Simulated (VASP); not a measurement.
# LiO: molecular dynamics, part 2 of 3

What do the atoms of LiO do when heated? The start is a cell from a database of measured crystal structures.

VASP 6.6.1; PBEsol; plane waves and PAW (O, Li).

So far. Step 2 (Relax the host): The run ended after 6 ionic steps, 0.113 eV below its first step, once forces and stress met EDIFFG = -0.02.

## Step 3: Molecular dynamics

System of this step: LiO. Symmetry: P6_3/mmc, No. 194, hexagonal system. The conventional cell has a = 3.131 Å, b = 3.131 Å, c = 7.582 Å, α = 90.00°, β = 90.00°, γ = 120.00°. O has 1 O at 1.53 Å and 6 Li at 1.96 to 2.13 Å nearest. Li has 6 O at 2.13 Å nearest. Nearest to Li lie 6 O at 1.96 Å. Farther neighbours and most contacts between anions are not listed.

Few k-points, a looser threshold and, at fixed cell, a modest cutoff make many steps affordable, at some cost in the accuracy of forces and more in that of pressure. The electronic smearing is set to the highest ionic temperature of the stage, and to no less than 300 K.

INCAR reads:

```
SYSTEM = LiO
PREC = Normal
ENCUT = 340
EDIFF = 1E-04
NELM = 120
ISMEAR = -1
SIGMA = 0.1034
LREAL = Auto
ALGO = VeryFast
GGA = PS
LWAVE = .FALSE.
LCHARG = .FALSE.
NCORE = 4
IBRION = 0
NSW = 250
POTIM = 1
TEBEG = 1200
TEEND = 1200
ISYM = 0
ISIF = 2
NELMIN = 4
MAXMIX = 40
NBLOCK = 1
RANDOM_SEED = 68431 0 0
NWRITE = 1
MDALGO = 4
NHC_NCHAINS = 3
NHC_PERIOD = 40
```

POSCAR reads:

```
LiO
1.0
    6.2619266290      0.0000000000      0.0000000000
   -3.1309633144      5.4229875374      0.0000000000
    0.0000000000      0.0000000000      7.5824850025
O Li
16 16
Direct
    0.3333333334      0.1666666666      0.1490877942
    0.3333333334      0.6666666666      0.1490877942
    0.8333333334      0.1666666666      0.1490877942
    0.8333333334      0.6666666666      0.1490877942
    0.1666666666      0.3333333334      0.6490877942
    0.1666666666      0.8333333334      0.6490877942
    0.6666666667      0.3333333334      0.6490877942
    0.6666666667      0.8333333334      0.6490877942
    0.3333333334      0.1666666666      0.3509122058
    0.3333333334      0.6666666666      0.3509122058
    0.8333333334      0.1666666666      0.3509122058
    0.8333333334      0.6666666666      0.3509122058
    0.1666666666      0.3333333334      0.8509122058
    0.1666666666      0.8333333334      0.8509122058
    0.6666666667      0.3333333334      0.8509122058
    0.6666666667      0.8333333334      0.8509122058
    0.0000000000      0.0000000000      0.5000000000
    0.0000000000      0.5000000000      0.5000000000
    0.5000000000      0.0000000000      0.5000000000
    0.5000000000      0.5000000000      0.5000000000
    0.0000000000      0.0000000000      0.0000000000
    0.0000000000      0.5000000000      0.0000000000
    0.5000000000      0.0000000000      0.0000000000
    0.5000000000      0.5000000000      0.0000000000
    0.3333333334      0.1666666666      0.7500000000
    0.3333333334      0.6666666666      0.7500000000
    0.8333333334      0.1666666666      0.7500000000
    0.8333333334      0.6666666666      0.7500000000
    0.1666666666      0.3333333334      0.2500000000
    0.1666666666      0.8333333334      0.2500000000
    0.6666666667      0.3333333334      0.2500000000
    0.6666666667      0.8333333334      0.2500000000
```

KPOINTS reads:

```
Automatic mesh
0
Gamma
1 1 1
0 0 0
```

PAW data sets: O and Li (PBE family, release 64).

The run is started by

```
mpirun -np 4 vasp_gam
```

What it wrote:

```text
[banner, memory and clock lines left out]
running    4 mpi-ranks, on    1 nodes
 distrk:  each k-point on    4 cores,    1 groups
 distr:  one band on    4 cores,    1 groups

 POSCAR found type information on POSCAR O Li
 POSCAR found :  2 types and      32 ions
 [... a notice as in an earlier step ...]

 LDA part: xc-table for (Slater+PW92), standard interpolation
 POSCAR, INCAR and KPOINTS ok, starting setup
 FFT: planning ... GRIDC
 FFT: planning ... GRID_SOFT
 FFT: planning ... GRID
 WAVECAR not read
 prediction of wavefunctions initialized - no I/O
 entering main loop
       N       E                     dE             d eps       ncg     rms          rms(c)
RMM:   1     0.178422011748E+04    0.17842E+04   -0.37134E+04    73   0.917E+02
RMM:   2     0.596887707450E+03   -0.11873E+04   -0.12664E+04    73   0.291E+02
RMM:   3     0.163198691703E+03   -0.43369E+03   -0.52327E+03    73   0.192E+02
RMM:   4    -0.296014316155E+02   -0.19280E+03   -0.19659E+03    73   0.136E+02
RMM:   5    -0.113792557898E+03   -0.84191E+02   -0.69106E+02    73   0.747E+01
RMM:   6    -0.151027036485E+03   -0.37234E+02   -0.27167E+02    73   0.448E+01
RMM:   7    -0.162902180826E+03   -0.11875E+02   -0.78011E+01    73   0.232E+01
RMM:   8    -0.166412029217E+03   -0.35098E+01   -0.30349E+01    73   0.127E+01
RMM:   9    -0.167622134603E+03   -0.12101E+01   -0.11250E+01   147   0.664E+00
RMM:  10    -0.167929321770E+03   -0.30719E+00   -0.28611E+00   149   0.288E+00
RMM:  11    -0.167999204562E+03   -0.69883E-01   -0.58168E-01   149   0.137E+00
RMM:  12    -0.168013654217E+03   -0.14450E-01   -0.12179E-01   146   0.545E-01    0.211E+01
RMM:  13    -0.161132940512E+03    0.68807E+01   -0.15212E+01   221   0.117E+01    0.104E+01
RMM:  14    -0.160094398778E+03    0.10385E+01   -0.11561E+00   165   0.370E+00    0.415E+00
RMM:  15    -0.160051245037E+03    0.43154E-01   -0.23668E-01   146   0.223E+00    0.548E-01
RMM:  16    -0.160056114558E+03   -0.48695E-02   -0.24128E-02   146   0.686E-01    0.137E-01
RMM:  17    -0.160056575785E+03   -0.46123E-03   -0.18332E-03   146   0.169E-01    0.579E-02
RMM:  18    -0.160056826565E+03   -0.25078E-03   -0.91932E-04   142   0.104E-01    0.358E-02
RMM:  19    -0.160056818124E+03    0.84409E-05   -0.98792E-05    92   0.354E-02
      1 T=  1199. E= -.15525370E+03 F= -.16005682E+03 E0= -.16005667E+03  EK= 0.48031E+01 SP= -.17E-04 SK= 0.16E-04
 bond charge predicted
       N       E                     dE             d eps       ncg     rms          rms(c)
RMM:   1    -0.159964805185E+03    0.92021E-01   -0.15223E+01   146   0.153E+01    0.864E-01
RMM:   2    -0.160006550961E+03   -0.41746E-01   -0.55814E-01   146   0.348E+00    0.486E-01
RMM:   3    -0.160012958266E+03   -0.64073E-02   -0.74430E-02   146   0.919E-01    0.293E-01
RMM:   4    -0.160012959918E+03   -0.16524E-05   -0.14710E-02   147   0.388E-01    0.787E-02
RMM:   5    -0.160013326544E+03   -0.36663E-03   -0.49960E-03   150   0.177E-01    0.582E-02
RMM:   6    -0.160013303689E+03    0.22855E-04   -0.81336E-04   120   0.751E-02
      2 T=  1188. E= -.15525362E+03 F= -.16001330E+03 E0= -.16001311E+03  EK= 0.47597E+01 SP= -.16E-03 SK= 0.15E-03
[... from here on, the cycles between the ionic steps are left out ...]
      5 T=  1071. E= -.15525182E+03 F= -.15954276E+03 E0= -.15954169E+03  EK= 0.42919E+01 SP= -.24E-02 SK= 0.14E-02
      9 T=   799. E= -.15524774E+03 F= -.15844265E+03 E0= -.15843039E+03  EK= 0.32053E+01 SP= -.18E-01 SK= 0.79E-02
     13 T=   532. E= -.15524411E+03 F= -.15734366E+03 E0= -.15731236E+03  EK= 0.21339E+01 SP= -.69E-01 SK= 0.34E-01
     17 T=   379. E= -.15524245E+03 F= -.15669430E+03 E0= -.15665663E+03  EK= 0.15225E+01 SP= -.18E+00 SK= 0.10E+00
     21 T=   365. E= -.15524115E+03 F= -.15658912E+03 E0= -.15655971E+03  EK= 0.14695E+01 SP= -.35E+00 SK= 0.23E+00
     25 T=   432. E= -.15523788E+03 F= -.15678044E+03 E0= -.15676927E+03  EK= 0.17422E+01 SP= -.59E+00 SK= 0.39E+00
     29 T=   525. E= -.15523359E+03 F= -.15703928E+03 E0= -.15703850E+03  EK= 0.21200E+01 SP= -.88E+00 SK= 0.57E+00
     33 T=   610. E= -.15523225E+03 F= -.15723717E+03 E0= -.15723706E+03  EK= 0.24654E+01 SP= -.12E+01 SK= 0.72E+00
     37 T=   616. E= -.15523294E+03 F= -.15710813E+03 E0= -.15710798E+03  EK= 0.24874E+01 SP= -.14E+01 SK= 0.83E+00
     41 T=   578. E= -.15523392E+03 F= -.15682193E+03 E0= -.15682081E+03  EK= 0.23299E+01 SP= -.17E+01 SK= 0.93E+00
     45 T=   578. E= -.15523662E+03 F= -.15671174E+03 E0= -.15670737E+03  EK= 0.23278E+01 SP= -.19E+01 SK= 0.10E+01
     49 T=   570. E= -.15523665E+03 F= -.15658148E+03 E0= -.15657536E+03  EK= 0.22979E+01 SP= -.20E+01 SK= 0.11E+01
     53 T=   584. E= -.15523560E+03 F= -.15653836E+03 E0= -.15653399E+03  EK= 0.23521E+01 SP= -.21E+01 SK= 0.11E+01
     57 T=   654. E= -.15523439E+03 F= -.15671559E+03 E0= -.15671235E+03  EK= 0.26343E+01 SP= -.23E+01 SK= 0.11E+01
     61 T=   743. E= -.15523318E+03 F= -.15695307E+03 E0= -.15694415E+03  EK= 0.29937E+01 SP= -.24E+01 SK= 0.12E+01
     65 T=   785. E= -.15523200E+03 F= -.15698725E+03 E0= -.15696868E+03  EK= 0.31644E+01 SP= -.26E+01 SK= 0.12E+01
     69 T=   766. E= -.15523008E+03 F= -.15676787E+03 E0= -.15674711E+03  EK= 0.30870E+01 SP= -.28E+01 SK= 0.12E+01
     73 T=   782. E= -.15522774E+03 F= -.15668635E+03 E0= -.15667782E+03  EK= 0.31509E+01 SP= -.29E+01 SK= 0.12E+01
     77 T=   891. E= -.15522717E+03 F= -.15696721E+03 E0= -.15696667E+03  EK= 0.35928E+01 SP= -.31E+01 SK= 0.12E+01
     81 T=   979. E= -.15522588E+03 F= -.15713935E+03 E0= -.15713912E+03  EK= 0.39474E+01 SP= -.33E+01 SK= 0.12E+01
     85 T=  1002. E= -.15522407E+03 F= -.15704235E+03 E0= -.15704144E+03  EK= 0.40379E+01 SP= -.34E+01 SK= 0.12E+01
     89 T=  1026. E= -.15522585E+03 F= -.15695706E+03 E0= -.15695486E+03  EK= 0.41346E+01 SP= -.36E+01 SK= 0.12E+01
     93 T=   987. E= -.15522676E+03 F= -.15662245E+03 E0= -.15662086E+03  EK= 0.39772E+01 SP= -.38E+01 SK= 0.12E+01
     97 T=   934. E= -.15522433E+03 F= -.15624080E+03 E0= -.15624017E+03  EK= 0.37635E+01 SP= -.39E+01 SK= 0.12E+01
    101 T=   997. E= -.15522685E+03 F= -.15632698E+03 E0= -.15632599E+03  EK= 0.40155E+01 SP= -.41E+01 SK= 0.12E+01
    105 T=   994. E= -.15522670E+03 F= -.15614049E+03 E0= -.15613839E+03  EK= 0.40044E+01 SP= -.42E+01 SK= 0.11E+01
    109 T=   910. E= -.15522394E+03 F= -.15563277E+03 E0= -.15563086E+03  EK= 0.36645E+01 SP= -.44E+01 SK= 0.11E+01
    113 T=   939. E= -.15522331E+03 F= -.15558926E+03 E0= -.15558872E+03  EK= 0.37834E+01 SP= -.46E+01 SK= 0.11E+01
    117 T=  1072. E= -.15522348E+03 F= -.15594620E+03 E0= -.15594596E+03  EK= 0.43200E+01 SP= -.47E+01 SK= 0.11E+01
    121 T=  1153. E= -.15522240E+03 F= -.15607533E+03 E0= -.15607412E+03  EK= 0.46437E+01 SP= -.49E+01 SK= 0.11E+01
    125 T=  1184. E= -.15522152E+03 F= -.15601031E+03 E0= -.15599818E+03  EK= 0.47689E+01 SP= -.50E+01 SK= 0.10E+01
    129 T=  1231. E= -.15522412E+03 F= -.15601587E+03 E0= -.15598743E+03  EK= 0.49536E+01 SP= -.52E+01 SK= 0.99E+00
    133 T=  1214. E= -.15522580E+03 F= -.15577757E+03 E0= -.15574795E+03  EK= 0.48839E+01 SP= -.53E+01 SK= 0.94E+00
    137 T=  1129. E= -.15522587E+03 F= -.15528302E+03 E0= -.15526985E+03  EK= 0.45411E+01 SP= -.54E+01 SK= 0.90E+00
    141 T=  1064. E= -.15522776E+03 F= -.15488686E+03 E0= -.15488457E+03  EK= 0.42820E+01 SP= -.55E+01 SK= 0.87E+00
    145 T=   993. E= -.15522955E+03 F= -.15446676E+03 E0= -.15446157E+03  EK= 0.39941E+01 SP= -.56E+01 SK= 0.84E+00
    149 T=   895. E= -.15522545E+03 F= -.15394061E+03 E0= -.15393301E+03  EK= 0.36014E+01 SP= -.57E+01 SK= 0.84E+00
    153 T=   988. E= -.15522437E+03 F= -.15417885E+03 E0= -.15417639E+03  EK= 0.39791E+01 SP= -.59E+01 SK= 0.84E+00
    157 T=  1195. E= -.15522381E+03 F= -.15483882E+03 E0= -.15483858E+03  EK= 0.48103E+01 SP= -.60E+01 SK= 0.81E+00
    161 T=  1328. E= -.15522053E+03 F= -.15518460E+03 E0= -.15518406E+03  EK= 0.53460E+01 SP= -.61E+01 SK= 0.76E+00
    165 T=  1447. E= -.15522422E+03 F= -.15548178E+03 E0= -.15547849E+03  EK= 0.58217E+01 SP= -.63E+01 SK= 0.70E+00
    169 T=  1457. E= -.15522744E+03 F= -.15535857E+03 E0= -.15533094E+03  EK= 0.58542E+01 SP= -.64E+01 SK= 0.63E+00
    173 T=  1358. E= -.15522918E+03 F= -.15483601E+03 E0= -.15476312E+03  EK= 0.54539E+01 SP= -.64E+01 SK= 0.57E+00
    177 T=  1253. E= -.15523054E+03 F= -.15431982E+03 E0= -.15420033E+03  EK= 0.50333E+01 SP= -.65E+01 SK= 0.53E+00
    181 T=  1192. E= -.15523261E+03 F= -.15399176E+03 E0= -.15383126E+03  EK= 0.47873E+01 SP= -.65E+01 SK= 0.49E+00
    185 T=  1117. E= -.15523372E+03 F= -.15361257E+03 E0= -.15342025E+03  EK= 0.44864E+01 SP= -.66E+01 SK= 0.47E+00
    189 T=  1014. E= -.15523114E+03 F= -.15311698E+03 E0= -.15290901E+03  EK= 0.40718E+01 SP= -.66E+01 SK= 0.45E+00
    193 T=  1028. E= -.15522847E+03 F= -.15308746E+03 E0= -.15287658E+03  EK= 0.41305E+01 SP= -.67E+01 SK= 0.43E+00
    197 T=  1209. E= -.15522960E+03 F= -.15370988E+03 E0= -.15350133E+03  EK= 0.48577E+01 SP= -.68E+01 SK= 0.41E+00
    201 T=  1362. E= -.15523037E+03 F= -.15420298E+03 E0= -.15400100E+03  EK= 0.54720E+01 SP= -.69E+01 SK= 0.38E+00
    205 T=  1401. E= -.15523097E+03 F= -.15424145E+03 E0= -.15404682E+03  EK= 0.56260E+01 SP= -.70E+01 SK= 0.34E+00
    209 T=  1399. E= -.15523229E+03 F= -.15413471E+03 E0= -.15393788E+03  EK= 0.56159E+01 SP= -.70E+01 SK= 0.30E+00
    213 T=  1434. E= -.15523394E+03 F= -.15419382E+03 E0= -.15399210E+03  EK= 0.57530E+01 SP= -.71E+01 SK= 0.26E+00
    217 T=  1531. E= -.15523942E+03 F= -.15452827E+03 E0= -.15432799E+03  EK= 0.61419E+01 SP= -.71E+01 SK= 0.23E+00
    221 T=  1559. E= -.15524643E+03 F= -.15461261E+03 E0= -.15441986E+03  EK= 0.62490E+01 SP= -.71E+01 SK= 0.21E+00
    225 T=  1438. E= -.15524578E+03 F= -.15412840E+03 E0= -.15394045E+03  EK= 0.57599E+01 SP= -.71E+01 SK= 0.19E+00
    229 T=  1347. E= -.15524917E+03 F= -.15379202E+03 E0= -.15360561E+03  EK= 0.53921E+01 SP= -.70E+01 SK= 0.18E+00
    233 T=  1255. E= -.15524982E+03 F= -.15346561E+03 E0= -.15327529E+03  EK= 0.50250E+01 SP= -.70E+01 SK= 0.16E+00
    237 T=  1157. E= -.15524704E+03 F= -.15310999E+03 E0= -.15291513E+03  EK= 0.46296E+01 SP= -.69E+01 SK= 0.15E+00
    241 T=  1153. E= -.15524679E+03 F= -.15313575E+03 E0= -.15293152E+03  EK= 0.46163E+01 SP= -.69E+01 SK= 0.14E+00
    245 T=  1230. E= -.15524929E+03 F= -.15348543E+03 E0= -.15327041E+03  EK= 0.49243E+01 SP= -.68E+01 SK= 0.12E+00
    249 T=  1286. E= -.15525060E+03 F= -.15375566E+03 E0= -.15353401E+03  EK= 0.51477E+01 SP= -.68E+01 SK= 0.12E+00
Information: wavefunction orthogonal band   71  0.8923
 bond charge predicted
 prediction of wavefunctions
       N       E                     dE             d eps       ncg     rms          rms(c)
RMM:   1    -0.153787476317E+03   -0.31826E-01   -0.73400E-02   150   0.551E-01    0.499E-02
RMM:   2    -0.153788291224E+03   -0.81491E-03   -0.83614E-03   148   0.249E-01    0.323E-02
RMM:   3    -0.153788420641E+03   -0.12942E-03   -0.14903E-03   132   0.850E-02    0.210E-02
RMM:   4    -0.153788437106E+03   -0.16465E-04   -0.21149E-04    95   0.330E-02
    250 T=  1291. E= -.15525088E+03 F= -.15378844E+03 E0= -.15356698E+03  EK= 0.51672E+01 SP= -.67E+01 SK= 0.11E+00
 bond charge predicted
 prediction of wavefunctions
 wavefunctions rotated
```

The job ended after 82 s (4 MPI ranks of AMD EPYC 9R45, shared host; peak memory 0.38 GiB).

Parts of OUTCAR (step 3):

```text
 Found      1 irreducible k-points:

   k-points           NKPTS =      1   k-points in BZ     NKDIM =      1   number of bands    NBANDS=     73

   dimension x,y,z NGX =    28 NGY =   28 NGZ =   36
   dimension x,y,z NGXF=    56 NGYF=   56 NGZF=   72

   ENCUT  =  340.0 eV  24.99 Ry    5.00 a.u.   9.41  9.41 11.40*2*pi/ulx,y,z

   NELECT =     112.0000    total number of electrons

 E-fermi :   2.3279

 k-point     1 :       0.0000    0.0000    0.0000
  band No.  band energies     occupation
    ...
     53       1.8960      1.96978
     54       2.0625      1.85731
     55       2.1289      1.74533
     56       2.2527      1.34851
     57       2.3042      1.11401
     58       3.4358      0.00004
     59       4.7955      0.00000
     60       5.0862      0.00000
     61       5.9343      0.00000
     62       6.4139      0.00000
    ...

  Total      -21.9979936    -17.7719186    -23.9591007      2.4267144      1.6638003      0.0472719
  in kB     -136.8785871   -110.5825895   -149.0812256     15.0997973     10.3527000      0.2941408
  external PRESSURE =    -132.1808007 kB  Pullay stress =       0.0000000 kB

  energy-cutoff  :      340.00
  volume of cell :      257.49
      direct lattice vectors                 reciprocal lattice vectors
     6.261926629  0.000000000  0.000000000     0.159695260  0.092200101  0.000000000
    -3.130963314  5.422987537  0.000000000     0.000000000  0.184400202  0.000000000
     0.000000000  0.000000000  7.582485003     0.000000000  0.000000000  0.131882885

 POSITION                                       TOTAL-FORCE (eV/Angst)
 -----------------------------------------------------------------------------------
      1.82651      0.81750      1.14971        -0.911894      0.903405     -0.504385
     -0.02223      3.57667      1.23251        -0.033313      0.236478      1.688181
      4.65685      0.84486      1.05674         0.316113     -0.049420      1.843072
      3.36903      3.62575      0.89778        -1.333142      0.049245      1.747398
     -0.09997      2.02266      5.20618         0.223772     -0.926189      1.238148
     -1.51095      5.12509      5.14790        -0.011516     -1.360022      0.247333
      3.56801      1.99014      5.15416        -0.647147     -0.169715     -1.331720
      1.73137      4.40078      4.57764        -0.171171     -0.056111     -0.442366
      1.37526      1.05350      2.54071        -0.019582      0.327885      0.035277
     -0.46665      3.78289      2.93822         0.901353     -1.548714     -1.935744
      4.76798      0.95630      2.61133         0.134778     -1.476109     -1.295864
      3.22710      3.49365      2.43301        -1.097882     -0.204270     -0.621534
     -0.24373      1.65903      6.64945         1.235835      0.989152     -1.635079
     -1.75759      4.42262      6.41918         0.132891      1.020607     -0.724273
      3.32092      1.79168      6.52402         0.581337      0.590363      0.945650
      1.35267      4.47412      6.87335        -0.105509     -1.180364      0.354150
      3.07442      5.05786      3.58544         0.641309      1.062116      0.273982
      4.68767      2.48611      3.52475         0.130042      0.583770      1.062455
      0.59392      4.96930      3.40528        -0.278835      1.990760      0.530739
      1.65364      2.99166      3.49276        -0.605241     -1.201850      0.129571
      5.98564      0.01885      7.35363         0.371838     -0.963236      0.532940
     -1.60729      2.83788      7.54190         0.275447     -0.872009     -0.449401
     -0.35630      4.94492      0.01935         0.668619      0.658236      0.152965
      1.53171      2.53404      7.57945         0.145086      0.753446      0.434308
      1.81683      1.24279      6.02312        -1.800551     -0.827412     -1.608194
      0.17568      3.75225      5.61701        -0.299625      0.673258     -0.408752
      4.66073      0.48685      5.60914        -0.017759      0.402705      0.098371
      2.89545      3.66204      5.60164         0.749630      0.079374      0.956801
     -0.14333      1.87562      1.61330         0.245955     -0.871996      0.658368
     -1.71144      4.62066      1.94851         0.503346      0.270371     -0.258386
      3.15100      1.62550      2.13192        -0.195170      0.006807     -0.852400
      1.66333      4.20937      1.47878         0.259306      1.093764     -0.871368
 -----------------------------------------------------------------------------------
    total drift:                               -0.011681     -0.015672     -0.009757

  FREE ENERGIE OF THE ION-ELECTRON SYSTEM (eV)
  ---------------------------------------------------
  free  energy   TOTEN  =      -153.7884371060 eV

  energy  without entropy=     -153.3455135190  energy(sigma->0) =     -153.56697531

[... 3 further parts left out ...]
```

The trajectory, sampled:

```
time (fs)  T (K)  potential (meV/atom)
      1.0   1199                   0.0
     18.0    363                 107.3
     34.0    622                  87.9
     51.0    571                 110.1
     67.0    780                  98.8
     84.0    998                  93.3
    101.0    997                 116.6
    117.0   1072                 128.5
    134.0   1195                 137.3
    150.0    892                 192.5
    167.0   1470                 142.8
    184.0   1141                 197.8
    200.0   1335                 185.3
    217.0   1531                 172.8
    233.0   1255                 206.0
    250.0   1291                 195.9
```

Mean square displacement at the end: O 0.13 Å², Li 0.18 Å².

Positions (Å) and forces (eV/Å) at 250.0 fs:

```xyz
32
Lattice="6.262 0.000 0.000 -3.131 5.423 0.000 0.000 0.000 7.582" Properties=species:S:1:pos:R:3:forces:R:3 pbc="T T T"
O     1.827    0.818    1.150   -0.912    0.903   -0.504
O    -0.022    3.577    1.233   -0.033    0.236    1.688
O     4.657    0.845    1.057    0.316   -0.049    1.843
O     3.369    3.626    0.898   -1.333    0.049    1.747
O    -0.100    2.023    5.206    0.224   -0.926    1.238
O    -1.511    5.125    5.148   -0.012   -1.360    0.247
O     3.568    1.990    5.154   -0.647   -0.170   -1.332
O     1.731    4.401    4.578   -0.171   -0.056   -0.442
O     1.375    1.053    2.541   -0.020    0.328    0.035
O    -0.467    3.783    2.938    0.901   -1.549   -1.936
O     4.768    0.956    2.611    0.135   -1.476   -1.296
O     3.227    3.494    2.433   -1.098   -0.204   -0.622
O    -0.244    1.659    6.649    1.236    0.989   -1.635
O    -1.758    4.423    6.419    0.133    1.021   -0.724
O     3.321    1.792    6.524    0.581    0.590    0.946
O     1.353    4.474    6.873   -0.106   -1.180    0.354
Li    3.074    5.058    3.585    0.641    1.062    0.274
Li    4.688    2.486    3.525    0.130    0.584    1.062
Li    0.594    4.969    3.405   -0.279    1.991    0.531
Li    1.654    2.992    3.493   -0.605   -1.202    0.130
Li    5.986    0.019    7.354    0.372   -0.963    0.533
Li   -1.607    2.838    7.542    0.275   -0.872   -0.449
Li   -0.356    4.945    0.019    0.669    0.658    0.153
Li    1.532    2.534    7.579    0.145    0.753    0.434
Li    1.817    1.243    6.023   -1.801   -0.827   -1.608
Li    0.176    3.752    5.617   -0.300    0.673   -0.409
Li    4.661    0.487    5.609   -0.018    0.403    0.098
Li    2.895    3.662    5.602    0.750    0.079    0.957
Li   -0.143    1.876    1.613    0.246   -0.872    0.658
Li   -1.711    4.621    1.949    0.503    0.270   -0.258
Li    3.151    1.625    2.132   -0.195    0.007   -0.852
Li    1.663    4.209    1.479    0.259    1.094   -0.871
```

This step gave:

```
electronic cycles                          : 1017
electrons                                  : 112
mean temperature over the second half      : 1246 K
mean potential energy over the second half : -4.822 eV/atom
```

(Part 2 of 3 ends here.)

[Lines on the potential files, build, host, timing and source positions are cut from VASP's logs without a mark.]

[Logs are printed without paths, hosts, clocks, repeated set-up lines and the standing remarks that a program may print on its own settings, such as how far it seeks lower states.]

[Hosts, paths, dates, database ids (printed as entryN), source tags and the programs' standing remarks are cut or masked in the printed files.]

[Runs that stopped without an error message from VASP are left out.]
